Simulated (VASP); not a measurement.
# CuBiSeO (P4/nmm) in VASP: single point with LDA

Aim: the single point of CuBiSeO with LDA.

All numbers are computed with VASP 6.6.1; they aren't measurements. Logs are shortened: lines on timing, memory, paths and dates and some standing lists are left out, and cuts for length are marked.

## 1. The cell of the first run

It takes space group P4/nmm (No. 129, tetragonal). Conventional cell: a = 3.858 Å, b = 3.858 Å, c = 8.815 Å, α = 90.00°, β = 90.00°, γ = 90.00°. Within 3.2 Å of Cu (site symmetry -4m2) lie 4 Se at 2.45 Å and 4 Cu at 2.73 Å. Within 3.0 Å of Bi (site symmetry 4mm) lie 4 O at 2.30 Å. Se (site symmetry 4mm) has 4 Cu at 2.45 Å and 4 Bi at 3.18 Å within 3.2 Å. O (site symmetry -4m2) has 4 Bi at 2.30 Å and 4 O at 2.73 Å within 3.0 Å.

## 2. Single point, LDA

INCAR

```
SYSTEM = CuBiSeO
PREC = Accurate
ENCUT = 520
EDIFF = 1E-6
ISMEAR = 0
SIGMA = 0.01
LREAL = .False.
LASPH = .True.
NELM = 60
ALGO = Normal
ISIF = 2
LWAVE = .False.
LCHARG = .False.
GGA = CA
NBANDS = 48
```

KPOINTS

```
regular mesh
0
Gamma
  8 8 4
  0 0 0
```

POSCAR

```
CuBiSeO
1.0
    3.8579590511      0.0000000000      0.0000000000
    0.0000000000      3.8579590511      0.0000000000
    0.0000000000      0.0000000000      8.8146498383
Cu Bi Se O
2 2 2 2
Direct
    0.0000000000      0.0000000000      0.5000000000
    0.5000000000      0.5000000000      0.5000000000
    0.0000000000      0.5000000000      0.8575330332
    0.5000000000      0.0000000000      0.1424669668
    0.5000000000      0.0000000000      0.6722175753
    0.0000000000      0.5000000000      0.3277824247
    0.5000000000      0.5000000000      0.0000000000
    0.0000000000      0.0000000000      0.0000000000
```

Potentials or basis: VASP PAW LDA potentials, release 64 (Cu, Bi_d, Se, O).

On the command line:

```bash
> cat potpaw_LDA.64/Cu/POTCAR potpaw_LDA.64/Bi_d/POTCAR potpaw_LDA.64/Se/POTCAR potpaw_LDA.64/O/POTCAR > POTCAR
> mpirun -np 1 vasp_std > vasp.out
```

OUTCAR:

```text
SYSTEM = CuBiSeO
   PREC = Accurate
   ENCUT = 520
   EDIFF = 1E-6
   ISMEAR = 0
   LREAL = .False.
   LASPH = .True.
   NELM = 60
   ISIF = 2
   GGA = CA

 ion  position               nearest neighbor table
   1  0.000  0.000  0.500-   5 2.45   6 2.45   6 2.45   5 2.45   2 2.73   2 2.73   2 2.73   2 2.73

   2  0.500  0.500  0.500-   5 2.45   6 2.45   5 2.45   6 2.45   1 2.73   1 2.73   1 2.73   1 2.73

   3  0.000  0.500  0.858-   7 2.30   8 2.30   8 2.30   7 2.30   5 3.18   5 3.18   5 3.18   5 3.18
                             4 3.71   4 3.71   4 3.71   4 3.71
   4  0.500  0.000  0.142-   7 2.30   8 2.30   7 2.30   8 2.30   6 3.18   6 3.18   6 3.18   6 3.18
                             3 3.71   3 3.71   3 3.71   3 3.71
   5  0.500  0.000  0.672-   1 2.45   2 2.45   2 2.45   1 2.45   3 3.18   3 3.18   3 3.18   3 3.18

   6  0.000  0.500  0.328-   1 2.45   2 2.45   1 2.45   2 2.45   4 3.18   4 3.18   4 3.18   4 3.18

   7  0.500  0.500  0.000-   3 2.30   4 2.30   4 2.30   3 2.30
   8  0.000  0.000  0.000-   3 2.30   4 2.30   3 2.30   4 2.30

  LATTYP: Found a simple tetragonal cell.
 ALAT       =     3.8579590511
 C/A-ratio  =     2.2847961115

  Lattice vectors:

 A1 = (   3.8579590511,   0.0000000000,   0.0000000000)
 A2 = (   0.0000000000,   3.8579590511,   0.0000000000)
 A3 = (   0.0000000000,   0.0000000000,   8.8146498383)

Analysis of symmetry for initial positions (statically):
=====================================================================
 Subroutine PRICEL returns:
 Original cell was already a primitive cell.

 Routine SETGRP: Setting up the symmetry group for a
 simple tetragonal supercell.

 Subroutine GETGRP returns: Found 16 space group operations
 (whereof  8 operations were pure point group operations)
 out of a pool of 16 trial point group operations.

The static configuration has the point symmetry D_2d.
 The point group associated with its full space group is D_4h.

Analysis of symmetry for dynamics (positions and initial velocities):
=====================================================================
 Subroutine PRICEL returns:
 Original cell was already a primitive cell.

 Routine SETGRP: Setting up the symmetry group for a
 simple tetragonal supercell.

 Subroutine GETGRP returns: Found 16 space group operations
 (whereof  8 operations were pure point group operations)
 out of a pool of 16 trial point group operations.

The dynamic configuration has the point symmetry D_2d.
 The point group associated with its full space group is D_4h.

 Subroutine INISYM returns: Found 16 space group operations
 (whereof  8 operations are pure point group operations),
 and found     1 'primitive' translations

----------------------------------------------------------------------------------------

                                     Primitive cell

  volume of cell :     131.1959

  direct lattice vectors                    reciprocal lattice vectors
     3.857959051  0.000000000  0.000000000     0.259204410  0.000000000  0.000000000
     0.000000000  3.857959051  0.000000000     0.000000000  0.259204410  0.000000000
     0.000000000  0.000000000  8.814649838     0.000000000  0.000000000  0.113447501

  length of vectors
     3.857959051  3.857959051  8.814649838     0.259204410  0.259204410  0.113447501

  position of ions in fractional coordinates (direct lattice)
     0.000000000  0.000000000  0.500000000
     0.500000000  0.500000000  0.500000000
     0.000000000  0.500000000  0.857533033
     0.500000000  0.000000000  0.142466967
     0.500000000  0.000000000  0.672217575
     0.000000000  0.500000000  0.327782425
     0.500000000  0.500000000  0.000000000
     0.000000000  0.000000000  0.000000000

  ion indices of the primitive-cell ions
   primitive index   ion index
                 1           1
                 2           2
                 3           3
                 4           4
                 5           5
                 6           6
                 7           7
                 8           8

----------------------------------------------------------------------------------------

 KPOINTS: regular mesh

Automatic generation of k-mesh.
 Grid dimensions read from file:
 generate k-points for:    8    8    4

 Generating k-lattice:

  Cartesian coordinates                     Fractional coordinates (reciprocal lattice)
     0.032400551  0.000000000  0.000000000     0.125000000  0.000000000  0.000000000
     0.000000000  0.032400551  0.000000000     0.000000000  0.125000000  0.000000000
     0.000000000  0.000000000  0.028361875     0.000000000  0.000000000  0.250000000

  Length of vectors
     0.032400551  0.032400551  0.028361875

  Shift w.r.t. Gamma in fractional coordinates (k-lattice)
     0.000000000  0.000000000  0.000000000

 Subroutine IBZKPT returns following result:
 ===========================================

 Found     45 irreducible k-points:

 Following reciprocal coordinates:
            Coordinates               Weight
  0.000000  0.000000  0.000000      1.000000
  0.125000  0.000000  0.000000      4.000000
  0.250000  0.000000  0.000000      4.000000
  0.375000  0.000000  0.000000      4.000000
  0.500000  0.000000  0.000000      2.000000
  0.125000  0.125000  0.000000      4.000000
[... 16 lines left out ...]
  0.375000  0.125000  0.250000     16.000000
  0.500000  0.125000  0.250000      8.000000
 [... further k-points ...]
   k-points           NKPTS =     45   k-points in BZ     NKDIM =     45   number of bands    NBANDS=     48
   number of dos      NEDOS =    301   number of ions     NIONS =      8
   total plane-waves  NPLWV =  63000
   dimension x,y,z NGX =    30 NGY =   30 NGZ =   70
   dimension x,y,z NGXF=    60 NGYF=   60 NGZF=  140
   ions per type =               2   2   2   2
   NGX,Y,Z   is equivalent  to a cutoff of  12.93, 12.93, 13.20 a.u.
   NGXF,Y,Z  is equivalent  to a cutoff of  25.86, 25.86, 26.40 a.u.
 SYSTEM =  CuBiSeO
   PREC   = accura    normal or accurate (medium, high low for compatibility)
   ISTART =      0    job   : 0-new  1-cont  2-samecut
   ICHARG =      2    charge: 1-file 2-atom 10-const
   ISPIN  =      1    spin polarized calculation?
   LNONCOLLINEAR =      F non collinear calculations
   LSORBIT =      F    spin-orbit coupling
   LASPH  =      T    aspherical Exc in radial PAW
   ENCUT  =  520.0 eV  38.22 Ry    6.18 a.u.   7.17  7.17 16.39*2*pi/ulx,y,z
   NELM   =     60;   NELMIN=  2; NELMDL= -5     # of ELM steps
   EDIFF  = 0.1E-05   stopping-criterion for ELM
   LREAL  =      F    real-space projection
   EDIFFG = 0.1E-04   stopping-criterion for IOM
   NSW    =      0    number of steps for IOM
   IBRION =     -1    ionic relax: 0-MD 1-quasi-New 2-CG
   NFREE  =      0    steps in history (QN), initial steepest desc. (CG)
   ISIF   =      2    stress and relaxation
   ISYM   =      2    0-nonsym 1-usesym 2-fastsym
   POTIM  = 0.5000    time-step for ionic-motion
   TEBEG  =    0.0;   TEEND  =   0.0 temperature during run
   PSTRESS=    0.0 pullay stress
   NELECT =      76.0000    total number of electrons
   NUPDOWN=      -1.0000    fix difference up-down
   EMIN   =  10.00;   EMAX   =-10.00  energy-range for DOS
   EFERMI =   0.00;   METHOD = LEGACY
   ISMEAR =     0;   SIGMA  =   0.01  broadening in eV -4-tet -1-fermi 0-gaus
   EFERMI_NEDOS =   21; number of points for ismear=-14 and -15
   IALGO  =     38    algorithm
   IMIX   =      4    mixing-type and parameters
     AMIX     =   0.40;   BMIX     =  1.00
     AMIX_MAG =   1.60;   BMIX_MAG =  1.00
  volume/ion in A,a.u.               =      16.40       110.67
  Fermi-wavevector in a.u.,A,eV,Ry     =   1.364707  2.578921 25.339815  1.862424
  Thomas-Fermi vector in A             =   2.490999
   LORBIT       =      0    0 simple, 1 ext, 2 COOP (PROOUT), +10 PAW based schemes
   GGA     = CA    functional components
   LHFCALC =     F    Hartree Fock is set to
   AEXX    =    0.0000 exact exchange contribution
   IVDW    =     0    specifies the selected vdW correction
   LEPSILON=     F    determine dielectric tensor
   LRPA    =     F    only Hartree local field effects (RPA)
 non-spin polarized calculation
 Gauss-broadening in eV      SIGMA  =   0.01
  energy-cutoff  :      520.00
  volume of cell :      131.20
 maximum number of plane-waves:      3568
 NGX is ok and might be reduce to    30
   NGX = 15   NGY = 15   NGZ = 33

 number of electron      75.9999973 magnetization

 Free energy of the ion-electron system (eV)
  ---------------------------------------------------
  ext. energy  EPLUGINS =         0.00000000
  ---------------------------------------------------
  free energy    TOTEN  =       -43.86172869 eV

  energy without entropy =      -43.86172869  energy(sigma->0) =      -43.86172869

 E-fermi :   7.6306     XC(G=0): -11.4973

 val. band max:        7.5733046599   @ k =   0.2500   0.1250   0.0000
 cond. band min:       7.9054315728   @ k =   0.0000   0.0000   0.5000
 fundamental gap:      0.3321269129
 Fermi energy:         7.6306314476

 k-point     1 :       0.0000    0.0000    0.0000
  band No.  band energies     occupation
      1     -16.2294      2.00000
      2     -16.0080      2.00000
      3     -16.0080      2.00000
      4     -16.0052      2.00000
      5     -15.9884      2.00000
      6     -15.9510      2.00000
[... 40 lines left out ...]
     47      11.9496      0.00000
     48      12.8619      0.00000

 k-point     2 :       0.1250    0.0000    0.0000
  band No.  band energies     occupation
      1     -16.2235      2.00000
      2     -16.0077      2.00000
      3     -16.0065      2.00000
      4     -16.0006      2.00000
      5     -15.9816      2.00000
      6     -15.9550      2.00000
[... 1114 lines left out ...]
 k-point    24 :       0.5000    0.1250    0.2500
  band No.  band energies     occupation
      1     -16.1630      2.00000
      2     -16.1630      2.00000
      3     -15.9830      2.00000
      4     -15.9830      2.00000
      5     -15.9808      2.00000
      6     -15.9808      2.00000
[... 40 lines left out ...]
     47      13.2465      0.00000
     48      13.2465      0.00000

 [... further k-points ...]

------------------------ aborting loop because EDIFF is reached ----------------------------------------

  FORCE on cell =-STRESS in cart. coord.  units (eV):
  Direction    XX          YY          ZZ          XY          YZ          ZX
  --------------------------------------------------------------------------------------
  -------------------------------------------------------------------------------------
  Total        0.3655126      0.3655126      0.3189813      0.0000000      0.0000000      0.0000000
  in kB        4.4636758      4.4636758      3.8954304      0.0000000      0.0000000      0.0000000
  external PRESSURE =       4.2742607 kB  Pullay stress =       0.0000000 kB

 VOLUME and BASIS-vectors are now :
 -----------------------------------------------------------------------------
  energy-cutoff  :      520.00
  volume of cell :      131.20
      direct lattice vectors                 reciprocal lattice vectors
     3.857959051  0.000000000  0.000000000     0.259204410  0.000000000  0.000000000
     0.000000000  3.857959051  0.000000000     0.000000000  0.259204410  0.000000000
     0.000000000  0.000000000  8.814649838     0.000000000  0.000000000  0.113447501

 POSITION                                       TOTAL-FORCE (eV/Angst)
 -----------------------------------------------------------------------------------
      0.00000      0.00000      4.40732         0.000000     -0.000000      0.000000
      1.92898      1.92898      4.40732        -0.000000      0.000000      0.000000
      0.00000      1.92898      7.55885        -0.000000     -0.000000     -0.072380
      1.92898      0.00000      1.25580         0.000000     -0.000000      0.072380
      1.92898      0.00000      5.92536         0.000000     -0.000000      0.034098
      0.00000      1.92898      2.88929        -0.000000     -0.000000     -0.034098
      1.92898      1.92898      0.00000         0.000000      0.000000      0.000000
      0.00000      0.00000      0.00000         0.000000     -0.000000      0.000000
 -----------------------------------------------------------------------------------
    total drift:                                0.000000      0.000000      0.000000

  FREE ENERGIE OF THE ION-ELECTRON SYSTEM (eV)
  ---------------------------------------------------
  free  energy   TOTEN  =       -43.8617286862 eV

  energy  without entropy=      -43.8617286862  energy(sigma->0) =      -43.86172869
```

Wall time 4.6 min (1 thread of Intel Xeon Platinum 8259CL at 2.50GHz (Skylake/Cascade Lake), shared host); peak memory 0.38 GiB.

What came out:

| Property | Result |
| --- | --- |
| Free energy | -43.8617 eV |
| Pressure | 0.4 GPa |
| Largest force | 0.072 eV/Å |
| Band gap on the k mesh | 0.33 eV (least direct gap 0.41 eV) |

Forces in eV/Å, atoms in the order of the input:
```
Cu   0.000  0.000  0.000
Cu   0.000  0.000  0.000
Bi   0.000  0.000 -0.072
Bi   0.000  0.000  0.072
Se   0.000  0.000  0.034
Se   0.000  0.000 -0.034
O    0.000  0.000  0.000
O    0.000  0.000  0.000
```

Levels at points of the mesh, in eV from the valence-band top:
| k point | band 34 | band 35 | band 36 | band 37 | band 38 | band 39 | band 40 | band 41 | band 42 | band 43 |
| --- | --- | --- | --- | --- | --- | --- | --- | --- | --- | --- |
| (0.00, 0.00, 0.00) | -1.60 | -1.40 | -0.87 | -0.47 | -0.47 | 0.47 | 1.02 | 3.36 | 3.36 | 3.44 |
| (0.50, 0.00, 0.00) | -2.29 | -0.70 | -0.70 | -0.30 | -0.30 | 1.97 | 1.97 | 3.08 | 3.08 | 3.63 |
| (0.50, 0.50, 0.00) | -2.08 | -2.03 | -2.03 | -1.40 | -1.40 | 0.68 | 0.68 | 2.67 | 2.67 | 4.11 |
| (0.00, 0.00, 0.50) | -1.69 | -1.40 | -0.85 | -0.08 | -0.08 | 0.33 | 0.58 | 2.46 | 2.46 | 3.55 |
| (0.50, 0.00, 0.50) | -2.29 | -0.63 | -0.63 | -0.32 | -0.32 | 1.81 | 1.81 | 3.16 | 3.16 | 3.70 |
| (0.50, 0.50, 0.50) | -2.24 | -2.03 | -2.03 | -1.20 | -1.20 | 1.78 | 1.78 | 2.57 | 2.57 | 3.13 |

Caveat: spin-orbit coupling is left out, which moves the levels of the heavy elements.
